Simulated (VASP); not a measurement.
Input of a VASP 6.6.1 run:

INCAR

```
PREC = Accurate ; ENCUT = 520
EDIFF = 1E-7 ; ISMEAR = 0
SIGMA = 0.1 ; LREAL = F
LASPH = T ; NELM = 80
ALGO = Fast ; ISIF = 2
LWAVE = F ; LCHARG = F
GGA = PS ; NBANDS = 28
```

The input KPOINTS:

```
regular mesh
0
Gamma
  12 12 12
```

The input POSCAR:

```
SrSi2Ag2
1.0
   -2.1245814460      2.1245814460      5.1313859750
    2.1245814460     -2.1245814460      5.1313859750
    2.1245814460      2.1245814460     -5.1313859750
Sr Si Ag
1 2 2
Direct
    0.0000000000      0.0000000000      0.0000000000
    0.3880069413      0.3880069413      0.0000000000
    0.6119930587      0.6119930587      0.0000000000
    0.7500000000      0.2500000000      0.5000000000
    0.2500000000      0.7500000000      0.5000000000
```

Potentials or basis: VASP PAW PBE potentials, release 64 (Sr_sv, Si, Ag).

Command:

```console
$ cat potpaw_PBE.64/Sr_sv/POTCAR potpaw_PBE.64/Si/POTCAR potpaw_PBE.64/Ag/POTCAR > POTCAR
$ mpirun -np 1 vasp_std > vasp.out
```

Q: Estimate the largest force.

A: 0.016 eV/Å.

Q: Estimate the pressure.

A: 5.1 GPa.

Q: Estimate the band gap on the k mesh.

A: Zero (bands 20 and 21 overlap by 3.10 eV).

Stress tensor (GPa, compression positive):
```
5.06 0.00 0.00
0.00 5.06 0.00
0.00 0.00 5.16
```

Caveat: the cell stands under pressure; the PAW data sets were made with another functional, which shifts forces and pressure a little.

The PBEsol single point behind this (5 atoms in its input) needed 12 min (wall time) on one MPI rank of AMD EPYC 9R45 (Zen 5). The host was shared with other jobs, which can slow a run.
